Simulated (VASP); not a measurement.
# YHg2 (P6/mmm) in VASP: notebook, part 3 of 3

VASP 6.6.1. Earlier steps stand in the parts before.

### 5 Electric field gradients, PBEsol (24.63 Å³/atom)

This run uses another cell than the first one, of 24.63 Å³/atom.

File INCAR:

```
SYSTEM = YHg2
PREC     = Accurate       ! precision mode
ENCUT    = 520            ! plane-wave cutoff, eV
EDIFF    = 1E-8           ! SCF threshold, eV
ISMEAR   = -1             ! smearing method
SIGMA    = 0.03           ! smearing width, eV
LREAL    = .False.        ! projectors in reciprocal space
LASPH    = .True.         ! aspherical terms in the spheres
NELM     = 60             ! most SCF steps
ALGO     = Normal         ! electronic algorithm
ISIF     = 2              ! what is computed and relaxed
LWAVE    = .False.        ! write WAVECAR
LCHARG   = .False.        ! write CHGCAR
GGA      = PS             ! functional
LEFG     = .True.       
NBANDS   = 24             ! bands
```

File KPOINTS:

```
Automatic mesh
0
Gamma
  10 10 12
  0 0 0
```

File POSCAR:

```
YHg2
1.0
    4.8645740113      0.0000000000      0.0000000000
   -2.4322870057      4.2128446724      0.0000000000
    0.0000000000      0.0000000000      3.6053509401
Y Hg
1 2
Direct
    0.0000000000      0.0000000000      0.0000000000
    0.3333333333      0.6666666667      0.5000000000
    0.6666666667      0.3333333333      0.5000000000
```

Potentials or basis: VASP PAW PBE potentials, release 64 (Y_sv, Hg).

Launch:

```
$ cat potpaw_PBE.64/Y_sv/POTCAR potpaw_PBE.64/Hg/POTCAR > POTCAR
$ mpirun -np 1 vasp_std > vasp.out
```

OUTCAR:

```text
SYSTEM = YHg2
   PREC = Accurate
   ENCUT = 520
   EDIFF = 1E-8
   ISMEAR = -1
   LREAL = .False.
   LASPH = .True.
   NELM = 60
   ISIF = 2
   GGA = PS

 ion  position               nearest neighbor table
   1  0.000  0.000  0.000-   2 3.34   3 3.34   2 3.34   3 3.34   3 3.34   3 3.34   2 3.34   2 3.34
                             3 3.34   3 3.34   2 3.34   2 3.34
   2  0.333  0.667  0.500-   3 2.81   3 2.81   3 2.81   1 3.34   1 3.34   1 3.34   1 3.34   1 3.34
                             1 3.34
   3  0.667  0.333  0.500-   2 2.81   2 2.81   2 2.81   1 3.34   1 3.34   1 3.34   1 3.34   1 3.34
                             1 3.34

  LATTYP: Found a hexagonal cell.
 ALAT       =     4.8645740113
 C/A-ratio  =     0.7411442259

  Lattice vectors:

 A1 = (   4.8645740113,   0.0000000000,   0.0000000000)
 A2 = (  -2.4322870057,   4.2128446724,   0.0000000000)
 A3 = (   0.0000000000,   0.0000000000,   3.6053509401)

Analysis of symmetry for initial positions (statically):
=====================================================================
 Subroutine PRICEL returns:
 Original cell was already a primitive cell.

 Routine SETGRP: Setting up the symmetry group for a
 hexagonal supercell.

 Subroutine GETGRP returns: Found 24 space group operations
 (whereof 24 operations were pure point group operations)
 out of a pool of 24 trial point group operations.

The static configuration has the point symmetry D_6h.

Analysis of symmetry for dynamics (positions and initial velocities):
=====================================================================
 Subroutine PRICEL returns:
 Original cell was already a primitive cell.

 Routine SETGRP: Setting up the symmetry group for a
[... 163 lines left out ...]
  band No.  band energies     occupation
      1     -39.7981      2.00000
      2     -19.7825      2.00000
      3     -19.7825      2.00000
      4     -19.6266      2.00000
      5      -5.4003      2.00000
      6      -4.2940      2.00000
[... 637 lines left out ...]
     23       8.3245      0.00000
     24      10.8560      0.00000

 [... further k-points ...]
[... 5 lines left out ...]
  --------------------------------------------------------------------------------------
  -------------------------------------------------------------------------------------
  Total       -1.3902141     -1.3902141     -2.0864181      0.0000000      0.0000000      0.0000000
  in kB      -30.1456359    -30.1456359    -45.2422408      0.0000000      0.0000000      0.0000000
  external PRESSURE =     -35.1778375 kB  Pullay stress =       0.0000000 kB

 VOLUME and BASIS-vectors are now :
 -----------------------------------------------------------------------------
  energy-cutoff  :      520.00
  volume of cell :       73.89
      direct lattice vectors                 reciprocal lattice vectors
     4.864574011  0.000000000  0.000000000     0.205567846  0.118684651  0.000000000
    -2.432287006  4.212844672  0.000000000     0.000000000  0.237369302  0.000000000
     0.000000000  0.000000000  3.605350940     0.000000000  0.000000000  0.277365509

 POSITION                                       TOTAL-FORCE (eV/Angst)
 -----------------------------------------------------------------------------------
      0.00000      0.00000      0.00000         0.000000      0.000000     -0.000000
     -0.00000      2.80856      1.80268         0.000000     -0.000000      0.000000
      2.43229      1.40428      1.80268        -0.000000      0.000000     -0.000000
 -----------------------------------------------------------------------------------
    total drift:                                0.000000      0.000000     -0.000000

  FREE ENERGIE OF THE ION-ELECTRON SYSTEM (eV)
  ---------------------------------------------------
  free  energy   TOTEN  =        -9.5107825216 eV

  energy  without entropy=       -9.5049623001  energy(sigma->0) =       -9.50787241

 Electric field gradients (V/A^2)
---------------------------------------------------------------------
 ion       V_xx      V_yy      V_zz      V_xy      V_xz      V_yz
---------------------------------------------------------------------
   1       8.885     8.885   -17.769    -0.000    -0.000    -0.000
   2    -161.330  -161.330   322.659    -0.000     0.000     0.000
   3    -161.330  -161.330   322.659    -0.000     0.000     0.000
---------------------------------------------------------------------

 Electric field gradients after diagonalization (V/A^2)
 (convention: |V_zz| > |V_xx| > |V_yy|)
----------------------------------------------------------------------
 ion       V_xx      V_yy      V_zz     asymmetry (V_yy - V_xx)/ V_zz
----------------------------------------------------------------------
   1       8.885     8.885   -17.769       0.000
   2    -161.330  -161.329   322.659       0.000
   3    -161.330  -161.329   322.659       0.000
----------------------------------------------------------------------

           NMR quadrupolar parameters

 Cq : quadrupolar parameter    Cq=e*Q*V_zz/h
 eta: asymmetry parameters     (V_yy - V_xx)/ V_zz
 Q  : nuclear electric quadrupole moment in mb (millibarn)
----------------------------------------------------------------------
 ion       Cq(MHz)       eta       Q (mb)
----------------------------------------------------------------------
   1      -0.043       0.000       1.000
   2       0.780       0.000       1.000
   3       0.780       0.000       1.000
----------------------------------------------------------------------
```

OSZICAR:

```text
N       E                     dE             d eps       ncg     rms          rms(c)
DAV:   1     0.238025805196E+03    0.23803E+03   -0.17744E+04  4704   0.142E+03
DAV:   2    -0.152333343211E+01   -0.23955E+03   -0.22951E+03  5072   0.358E+02
DAV:   3    -0.100729503414E+02   -0.85496E+01   -0.84786E+01  6912   0.637E+01
DAV:   4    -0.102126069215E+02   -0.13966E+00   -0.13939E+00  5592   0.648E+00
DAV:   5    -0.102148008791E+02   -0.21940E-02   -0.21938E-02  6136   0.681E-01    0.251E+01
DAV:   6    -0.962324349762E+01    0.59156E+00   -0.11874E+00  5432   0.946E+00    0.156E+01
DAV:   7    -0.951858464926E+01    0.10466E+00   -0.62222E-01  5760   0.466E+00    0.382E+00
DAV:   8    -0.951218465984E+01    0.64000E-02   -0.49312E-02  5632   0.154E+00    0.518E-01
DAV:   9    -0.951077929799E+01    0.14054E-02   -0.63511E-03  5584   0.509E-01    0.172E-01
DAV:  10    -0.951077824570E+01    0.10523E-05   -0.57498E-04  6160   0.119E-01    0.331E-02
DAV:  11    -0.951078125836E+01   -0.30127E-05   -0.17719E-05  5384   0.254E-02    0.171E-02
DAV:  12    -0.951078226647E+01   -0.10081E-05   -0.19963E-06  5968   0.904E-03    0.523E-03
DAV:  13    -0.951078258802E+01   -0.32155E-06   -0.11640E-07  6152   0.221E-03    0.192E-03
DAV:  14    -0.951078255172E+01    0.36296E-07   -0.22552E-08  4968   0.117E-03    0.595E-04
DAV:  15    -0.951078250023E+01    0.51498E-07   -0.32075E-09  2688   0.371E-04    0.513E-04
DAV:  16    -0.951078252281E+01   -0.22584E-07   -0.64837E-10  2536   0.137E-04    0.863E-05
DAV:  17    -0.951078252159E+01    0.12237E-08   -0.92921E-11  2504   0.434E-05
   1 F= -.95107825E+01 E0= -.95078724E+01  d E =-.582022E-02
```

Run time: 92 s. Hardware: 1 thread of AMD EPYC 9R45 (Zen 5), shared host; peak memory 0.29 GiB.

What came out:

```
Free energy                             : -9.5108 eV
Pressure                                : -3.5 GPa
Band gap on the k mesh                  : zero (an odd number of electrons rules out a gap without spin polarisation)
Largest electric field gradient by atom : Y -17.8; Hg +322.7 V/Å²
```

Electric field gradients, principal values (V/Å²):
```
atom     least    middle  greatest (by size)
 1 Y     8.885     8.885             -17.769
2 Hg  -161.329  -161.330             322.659
3 Hg  -161.329  -161.330             322.659
```

Caveat: the cell stands under tension; without QUAD_EFG the Cq values of the log hold for a quadrupole moment of 1 mb, not for the nuclei; the PAW data sets were made with another functional, which shifts forces and pressure a little; spin-orbit coupling is left out, which moves the levels of the heavy elements.

### 6 Electric field gradients, PBEsol

This run uses another cell than the first one, of 23.23 Å³/atom.

File INCAR:

```
SYSTEM = YHg2
ALGO = Normal
EDIFF = 1E-8
ENCUT = 520
GGA = PS
ISIF = 2
ISMEAR = -1
LASPH = .TRUE.
LCHARG = .FALSE.
LEFG = .TRUE.
LREAL = .FALSE.
LWAVE = .FALSE.
NBANDS = 24
NELM = 80
PREC = Accurate
SIGMA = 0.03
```

File KPOINTS:

```
k-points
0
G
  10 10 12
  0 0 0
```

File POSCAR:

```
YHg2
1.0
    4.7710012118      0.0000000000      0.0000000000
   -2.3855006059      4.1318082509      0.0000000000
    0.0000000000      0.0000000000      3.5360000000
Y Hg
1 2
Direct
    0.0000000000      0.0000000000      0.0000000000
    0.3333333333      0.6666666667      0.5000000000
    0.6666666667      0.3333333333      0.5000000000
```

Potentials or basis: VASP PAW PBE potentials, release 64 (Y_sv, Hg).

Launch:

```
$ cat potpaw_PBE.64/Y_sv/POTCAR potpaw_PBE.64/Hg/POTCAR > POTCAR
$ mpirun -np 1 vasp_std > vasp.out
```

OUTCAR:

```text
SYSTEM = YHg2
   EDIFF = 1E-8
   ENCUT = 520
   GGA = PS
   ISIF = 2
   ISMEAR = -1
   LASPH = .TRUE.
   LREAL = .FALSE.
   NELM = 80
   PREC = Accurate

 ion  position               nearest neighbor table
   1  0.000  0.000  0.000-   2 3.27   3 3.27   2 3.27   3 3.27   2 3.27   2 3.27   3 3.27   3 3.27
                             3 3.27   3 3.27   2 3.27   2 3.27
   2  0.333  0.667  0.500-   3 2.75   3 2.75   3 2.75   1 3.27   1 3.27   1 3.27   1 3.27   1 3.27
                             1 3.27
   3  0.667  0.333  0.500-   2 2.75   2 2.75   2 2.75   1 3.27   1 3.27   1 3.27   1 3.27   1 3.27
[... 877 lines left out ...]

 Electric field gradients (V/A^2)
---------------------------------------------------------------------
 ion       V_xx      V_yy      V_zz      V_xy      V_xz      V_yz
---------------------------------------------------------------------
   1       7.558     7.558   -15.117     0.000     0.000     0.000
   2    -179.575  -179.576   359.151    -0.001     0.000    -0.000
   3    -179.575  -179.576   359.151    -0.001     0.000    -0.000
---------------------------------------------------------------------

 Electric field gradients after diagonalization (V/A^2)
 (convention: |V_zz| > |V_xx| > |V_yy|)
----------------------------------------------------------------------
 ion       V_xx      V_yy      V_zz     asymmetry (V_yy - V_xx)/ V_zz
----------------------------------------------------------------------
   1       7.559     7.558   -15.117       0.000
   2    -179.576  -179.574   359.151       0.000
   3    -179.576  -179.574   359.151       0.000
----------------------------------------------------------------------

           NMR quadrupolar parameters

 Cq : quadrupolar parameter    Cq=e*Q*V_zz/h
 eta: asymmetry parameters     (V_yy - V_xx)/ V_zz
 Q  : nuclear electric quadrupole moment in mb (millibarn)
----------------------------------------------------------------------
 ion       Cq(MHz)       eta       Q (mb)
----------------------------------------------------------------------
   1      -0.037       0.000       1.000
   2       0.868       0.000       1.000
   3       0.868       0.000       1.000
----------------------------------------------------------------------
```

OSZICAR:

```text
N       E                     dE             d eps       ncg     rms          rms(c)
DAV:   1     0.246208835220E+03    0.24621E+03   -0.17907E+04  4704   0.143E+03
DAV:   2    -0.152054565411E+01   -0.24773E+03   -0.23742E+03  5152   0.367E+02
DAV:   3    -0.100979513616E+02   -0.85774E+01   -0.85081E+01  6672   0.648E+01
DAV:   4    -0.102536813833E+02   -0.15573E+00   -0.15566E+00  5712   0.690E+00
DAV:   5    -0.102560653372E+02   -0.23840E-02   -0.23837E-02  6152   0.700E-01    0.279E+01
DAV:   6    -0.965980703876E+01    0.59626E+00   -0.12370E+00  5312   0.100E+01    0.170E+01
DAV:   7    -0.955477768511E+01    0.10503E+00   -0.55651E-01  5816   0.454E+00    0.395E+00
DAV:   8    -0.954976409280E+01    0.50136E-02   -0.39746E-02  5672   0.143E+00    0.527E-01
DAV:   9    -0.954817875802E+01    0.15853E-02   -0.70982E-03  5384   0.551E-01    0.161E-01
DAV:  10    -0.954818128044E+01   -0.25224E-05   -0.57022E-04  6216   0.118E-01    0.295E-02
DAV:  11    -0.954818452420E+01   -0.32438E-05   -0.14427E-05  5392   0.242E-02    0.130E-02
DAV:  12    -0.954818577501E+01   -0.12508E-05   -0.15595E-06  5864   0.938E-03    0.336E-03
DAV:  13    -0.954818602964E+01   -0.25463E-06   -0.76952E-08  5992   0.185E-03    0.124E-03
DAV:  14    -0.954818599569E+01    0.33954E-07   -0.13066E-08  4000   0.878E-04    0.515E-04
DAV:  15    -0.954818596466E+01    0.31026E-07   -0.22986E-09  2584   0.344E-04    0.385E-04
DAV:  16    -0.954818597583E+01   -0.11175E-07   -0.34700E-10  2536   0.124E-04    0.674E-05
DAV:  17    -0.954818597485E+01    0.98771E-09   -0.79225E-11  2424   0.542E-05
   1 F= -.95481860E+01 E0= -.95453934E+01  d E =-.558518E-02
```

stdout:

```text
POSCAR found type information on POSCAR Y Hg
 POSCAR found :  2 types and       3 ions
 scaLAPACK will be used
 -----------------------------------------------------------------------------
|                                                                             |
|                                                                             |
|     You enforced a specific xc type in the INCAR file but a different       |
|     I HOPE YOU KNOW WHAT YOU ARE DOING!                                     |
|                                                                             |
 -----------------------------------------------------------------------------

 LDA part: xc-table for (Slater+PW92), standard interpolation
 POSCAR, INCAR and KPOINTS ok, starting setup
 FFT: planning ... GRIDC
 FFT: planning ... GRID_SOFT
 FFT: planning ... GRID
 WAVECAR not read
 entering main loop
ion   1

ion   2

ion   3
```

Run time: 95 s. Hardware: 1 thread of AMD EPYC 9R45 (Zen 5), shared host; peak memory 0.28 GiB.

What came out:

| Property | Result |
| --- | --- |
| Free energy | -9.5482 eV |
| Pressure | 0.8 GPa |
| Band gap on the k mesh | zero (an odd number of electrons rules out a gap without spin polarisation) |
| Largest electric field gradient by atom | Y -15.1; Hg +359.2 V/Å² |

Stress tensor (GPa, compression positive):
```
 1.99  0.00  0.00
 0.00  1.99  0.00
 0.00  0.00 -1.63
```

Levels at points of the mesh, in eV from the Fermi level:
```tsv
k point	band 15	band 16	band 17	band 18	band 19	band 20
(0.00, 0.00, 0.00)	-6.80	-0.84	-0.84	-0.08	0.71	3.25
(0.50, 0.00, 0.00)	-5.85	-5.36	-0.57	-0.35	1.72	2.11
(0.00, 0.00, 0.50)	-5.32	-3.63	1.12	1.12	2.30	2.30
(0.50, 0.00, 0.50)	-4.67	-3.24	-1.43	-0.87	-0.80	2.78
```

Electric field gradients, principal values (V/Å²):
```
atom     least    middle  greatest (by size)
 1 Y     7.558     7.559             -15.117
2 Hg  -179.574  -179.576             359.151
3 Hg  -179.574  -179.576             359.151
```

Caveat: without QUAD_EFG the Cq values of the log hold for a quadrupole moment of 1 mb, not for the nuclei; the PAW data sets were made with another functional, which shifts forces and pressure a little; spin-orbit coupling is left out, which moves the levels of the heavy elements.

### 7 Summary

| cell | gap on the mesh (eV) | pressure (GPa) |
| --- | --- | --- |
| a = 4.755, b = 4.755, c = 3.524 Å, angles 90.0, 90.0, 120.0°, 3 atoms | none | 1.7 |
| a = 4.803, b = 4.803, c = 3.559 Å, angles 90.0, 90.0, 120.0°, 3 atoms | none | -0.8 |
| a = 4.865, b = 4.865, c = 3.605 Å, angles 90.0, 90.0, 120.0°, 3 atoms | none | -3.5 |
| a = 4.771, b = 4.771, c = 3.536 Å, angles 90.0, 90.0, 120.0°, 3 atoms | none | 0.8 |

Alike in all rows: task electric field gradients; level PBEsol; potentials or basis VASP PAW PBE potentials, release 64 (Y_sv, Hg); no spin polarisation; k mesh 10 × 10 × 12; cutoff (eV) 520; smearing fermi-dirac 0.03 eV.

Caveats: the PAW data sets were made with another functional, which shifts forces and pressure a little; spin-orbit coupling is left out, which moves the levels of the heavy elements; the cell stands under tension (at least some runs).

Total energies depend on the potentials used, so only differences within one code and one set of settings carry meaning.
